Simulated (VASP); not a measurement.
# TaRu (P4/mmm) in VASP: a series of runs, part 2 of 2

VASP 6.6.1. Earlier steps stand in the parts before.

## 3. Single point, PBEsol

Contents of INCAR:

```
PREC     = Accurate       # precision mode
ENCUT    = 520            # plane-wave cutoff, eV
EDIFF    = 1E-6           # SCF threshold, eV
ISMEAR   = -1             # smearing method
SIGMA    = 0.05           # smearing width, eV
LREAL    = False          # projectors in reciprocal space
LASPH    = True           # aspherical terms in the spheres
NELM     = 80             # most SCF steps
ALGO     = Normal         # electronic algorithm
ISIF     = 2              # what is computed and relaxed
LWAVE    = False          # write WAVECAR
LCHARG   = False          # write CHGCAR
GGA      = PS             # functional
NBANDS   = 20             # bands
```

Contents of KPOINTS:

```
regular mesh
0
Gamma
  14 14 12
```

Contents of POSCAR:

```
TaRu
1.0
    3.0236177648      0.0000000000      0.0000000000
    0.0000000000      3.0236177648      0.0000000000
    0.0000000000      0.0000000000      3.3871936068
Ta Ru
1 1
Direct
    0.5000000000      0.5000000000      0.5000000000
    0.0000000000      0.0000000000      0.0000000000
```

Potentials or basis: VASP PAW PBE potentials, release 64 (Ta_pv, Ru_pv).

Launch:

```
> cat potpaw_PBE.64/Ta_pv/POTCAR potpaw_PBE.64/Ru_pv/POTCAR > POTCAR
> mpirun -np 1 vasp_std > vasp.out
```

OUTCAR:

```text
PREC = Accurate
   ENCUT = 520
   EDIFF = 1E-6
   ISMEAR = -1
   LREAL = False
   LASPH = True
   NELM = 80
   ISIF = 2
   GGA = PS

 ion  position               nearest neighbor table
   1  0.500  0.500  0.500-   2 2.73   2 2.73   2 2.73   2 2.73   2 2.73   2 2.73   2 2.73   2 2.73

   2  0.000  0.000  0.000-   1 2.73   1 2.73   1 2.73   1 2.73   1 2.73   1 2.73   1 2.73   1 2.73

  LATTYP: Found a simple tetragonal cell.
 ALAT       =     3.0236177648
 C/A-ratio  =     1.1202453056

  Lattice vectors:
[... 189 lines left out ...]
      2     -33.4235      2.00000
      3     -33.4235      2.00000
      4     -25.3232      2.00000
      5     -25.1679      2.00000
      6     -25.1679      2.00000
[... 541 lines left out ...]
     19      19.9363      0.00000
     20      21.3099      0.00000

 [... further k-points ...]
[... 5 lines left out ...]
  --------------------------------------------------------------------------------------
  -------------------------------------------------------------------------------------
  Total        0.0365002      0.0365002      0.0353632      0.0000000      0.0000000      0.0000000
  in kB        1.8884772      1.8884772      1.8296532      0.0000000      0.0000000      0.0000000
  external PRESSURE =       1.8688692 kB  Pullay stress =       0.0000000 kB

 VOLUME and BASIS-vectors are now :
 -----------------------------------------------------------------------------
  energy-cutoff  :      520.00
  volume of cell :       30.97
      direct lattice vectors                 reciprocal lattice vectors
     3.023617765  0.000000000  0.000000000     0.330729635  0.000000000  0.000000000
     0.000000000  3.023617765  0.000000000     0.000000000  0.330729635  0.000000000
     0.000000000  0.000000000  3.387193607     0.000000000  0.000000000  0.295229655

 POSITION                                       TOTAL-FORCE (eV/Angst)
 -----------------------------------------------------------------------------------
      1.51181      1.51181      1.69360         0.000000      0.000000      0.000000
      0.00000      0.00000      0.00000         0.000000      0.000000      0.000000
 -----------------------------------------------------------------------------------
    total drift:                                0.000000      0.000000     -0.000000

  FREE ENERGIE OF THE ION-ELECTRON SYSTEM (eV)
  ---------------------------------------------------
  free  energy   TOTEN  =       -23.3078312857 eV

  energy  without entropy=      -23.2938340154  energy(sigma->0) =      -23.30083265
```

Wall time 2.1 min (1 thread of Oxide Virtual Turin-like, shared host); peak memory 0.23 GiB.

Results:

```yaml
Free_energy: -23.3078 eV
Pressure: 0.2 GPa
Band_gap_on_the_k_mesh: zero (an odd number of electrons rules out a gap without spin polarisation)
```

Caveat: the PAW data sets were made with another functional, which shifts forces and pressure a little; spin-orbit coupling is left out, which moves the levels of the heavy elements.

## 4. Relaxation of cell and atoms, PBEsol

This run uses another cell than the first one, of 15.79 Å³/atom.

Contents of INCAR:

```
SYSTEM = TaRu
PREC = Accurate
ENCUT = 600
EDIFF = 1E-6
ISMEAR = -1
SIGMA = 0.05
LREAL = .FALSE.
LASPH = .TRUE.
NELM = 80
ALGO = Normal
ISIF = 3
LWAVE = .FALSE.
LCHARG = .FALSE.
GGA = PS
IBRION = 2
NSW = 100
EDIFFG = -0.002
```

Contents of KPOINTS:

```
Automatic mesh
0
G
  14 14 12
  0 0 0
```

Contents of POSCAR:

```
TaRu
1.0
    3.0530000000      0.0000000000      0.0000000000
    0.0000000000      3.0530000000      0.0000000000
    0.0000000000      0.0000000000      3.3890000000
Ta Ru
1 1
Direct
    0.5000000000      0.5000000000      0.5000000000
    0.0000000000      0.0000000000      0.0000000000
```

Potentials or basis: VASP PAW PBE potentials, release 64 (Ta_pv, Ru_pv).

Launch:

```
> cat potpaw_PBE.64/Ta_pv/POTCAR potpaw_PBE.64/Ru_pv/POTCAR > POTCAR
> mpirun -np 1 vasp_std > vasp.out
```

OUTCAR:

```text
SYSTEM = TaRu
   PREC = Accurate
   ENCUT = 600
   EDIFF = 1E-6
   ISMEAR = -1
   LREAL = .FALSE.
   LASPH = .TRUE.
   NELM = 80
   ISIF = 3
   GGA = PS
   IBRION = 2
   NSW = 100
   EDIFFG = -0.002

 ion  position               nearest neighbor table
   1  0.500  0.500  0.500-   2 2.74   2 2.74   2 2.74   2 2.74   2 2.74   2 2.74   2 2.74   2 2.74

   2  0.000  0.000  0.000-   1 2.74   1 2.74   1 2.74   1 2.74   1 2.74   1 2.74   1 2.74   1 2.74

  LATTYP: Found a simple tetragonal cell.
 ALAT       =     3.0530000000
 C/A-ratio  =     1.1100556829

  Lattice vectors:

 A1 = (   3.0530000000,   0.0000000000,   0.0000000000)
 A2 = (   0.0000000000,   3.0530000000,   0.0000000000)
 A3 = (   0.0000000000,   0.0000000000,   3.3890000000)

Analysis of symmetry for initial positions (statically):
[... 211 lines left out ...]
 E-fermi :  10.1381     XC(G=0): -13.8174

 val. band max:       10.1367706648   @ k =   0.3571   0.0714   0.3333
 cond. band min:      10.1525165605   @ k =   0.3571   0.0714   0.2500
 fundamental gap:      0.0157458958
 Fermi energy:        10.1380534974

 k-point     1 :       0.0000    0.0000    0.0000
  band No.  band energies     occupation
      1     -32.8657      2.00000
      2     -32.7830      2.00000
      3     -32.7830      2.00000
      4     -24.5044      2.00000
      5     -24.3245      2.00000
      6     -24.3245      2.00000
[... 626 lines left out ...]
--------------------------------------- Ionic step        7  -------------------------------------------

 number of electron      25.0000002 magnetization

 Free energy of the ion-electron system (eV)
  ---------------------------------------------------
  ext. energy  EPLUGINS =         0.00000000
  ---------------------------------------------------
  free energy    TOTEN  =       -23.30882196 eV

  energy without entropy =      -23.29480773  energy(sigma->0) =      -23.30181485

 E-fermi :   9.4055     XC(G=0): -13.5103

 val. band max:        9.3921418427   @ k =   0.1429   0.1429   0.4167
 cond. band min:       9.4146030334   @ k =   0.5000   0.4286   0.1667
 fundamental gap:      0.0224611907
 Fermi energy:         9.4054724553

 k-point     1 :       0.0000    0.0000    0.0000
  band No.  band energies     occupation
      1     -33.4864      2.00000
      2     -33.4311      2.00000
      3     -33.4311      2.00000
      4     -25.3332      2.00000
      5     -25.1780      2.00000
      6     -25.1780      2.00000
[... 476 lines left out ...]
  FREE ENERGIE OF THE ION-ELECTRON SYSTEM (eV)
  ---------------------------------------------------
  free  energy   TOTEN  =       -23.3088219599 eV

  energy  without entropy=      -23.2948077332  energy(sigma->0) =      -23.30181485

 reached required accuracy - stopping structural energy minimisation
```

CONTCAR:

```text
TaRu
   1.00000000000000
     3.0240970957210043    0.0000000000000000   -0.0000000000000000
     0.0000000000000000    3.0240970957210043    0.0000000000000000
    -0.0000000000000000    0.0000000000000000    3.3883510515416488
  Ta              Ru
     1     1
Direct
     0.5000000000000000    0.5000000000000000    0.5000000000000000
     0.0000000000000000    0.0000000000000000    0.0000000000000000

  0.00000000E+00  0.00000000E+00  0.00000000E+00
  0.00000000E+00  0.00000000E+00  0.00000000E+00
```

Run time: 9.2 min. Hardware: 1 thread of Oxide Virtual Turin-like, shared host; peak memory 0.26 GiB.

Results:

- Free energy: -23.3088 eV
- Relaxed volume: 15.49 Å³/atom
- Relaxed cell: a = 3.024 Å, b = 3.024 Å, c = 3.388 Å, α = 90.00°, β = 90.00°, γ = 90.00°
- Space group after relaxing (to 0.1 Å): P4/mmm (No. 123)
- Energy gained by relaxing: 5.4 meV/atom
- Ionic steps: 7
- Pressure after relaxing: 0.0 GPa
- Band gap on the k mesh: zero (an odd number of electrons rules out a gap without spin polarisation)

The path:
| step | energy change (eV) | largest force (eV/Å) | pressure (GPa) | volume (Å³) |
| --- | --- | --- | --- | --- |
| 1 | 0.0000 | 0.0000 | -5.07 | 31.59 |
| 2 | 0.0704 | 0.0000 | 16.78 | 29.36 |
| 3 | -0.0102 | 0.0000 | 0.00 | 30.99 |
| 4 | -0.0102 | 0.0000 | 0.10 | 30.97 |
| 5 | -0.0108 | 0.0000 | 0.04 | 30.98 |
| 6 | -0.0108 | 0.0000 | 0.02 | 30.99 |
| 7 | -0.0108 | 0.0000 | 0.01 | 30.99 |

Final structure:
```cif
data_structure
_symmetry_space_group_name_H-M 'P 1'
_symmetry_Int_Tables_number 1
_cell_length_a 3.0241
_cell_length_b 3.0241
_cell_length_c 3.3884
_cell_angle_alpha 90.000
_cell_angle_beta 90.000
_cell_angle_gamma 90.000
_cell_volume 30.99
loop_
_atom_site_label
_atom_site_type_symbol
_atom_site_fract_x
_atom_site_fract_y
_atom_site_fract_z
_atom_site_occupancy
Ta1 Ta 0.50000 0.50000 0.50000 1
Ru1 Ru 0.00000 0.00000 0.00000 1
```

Caveat: the PAW data sets were made with another functional, which shifts forces and pressure a little; spin-orbit coupling is left out, which moves the levels of the heavy elements.

The gap in the log of VASP goes by the Fermi energy; the results here count the filled bands.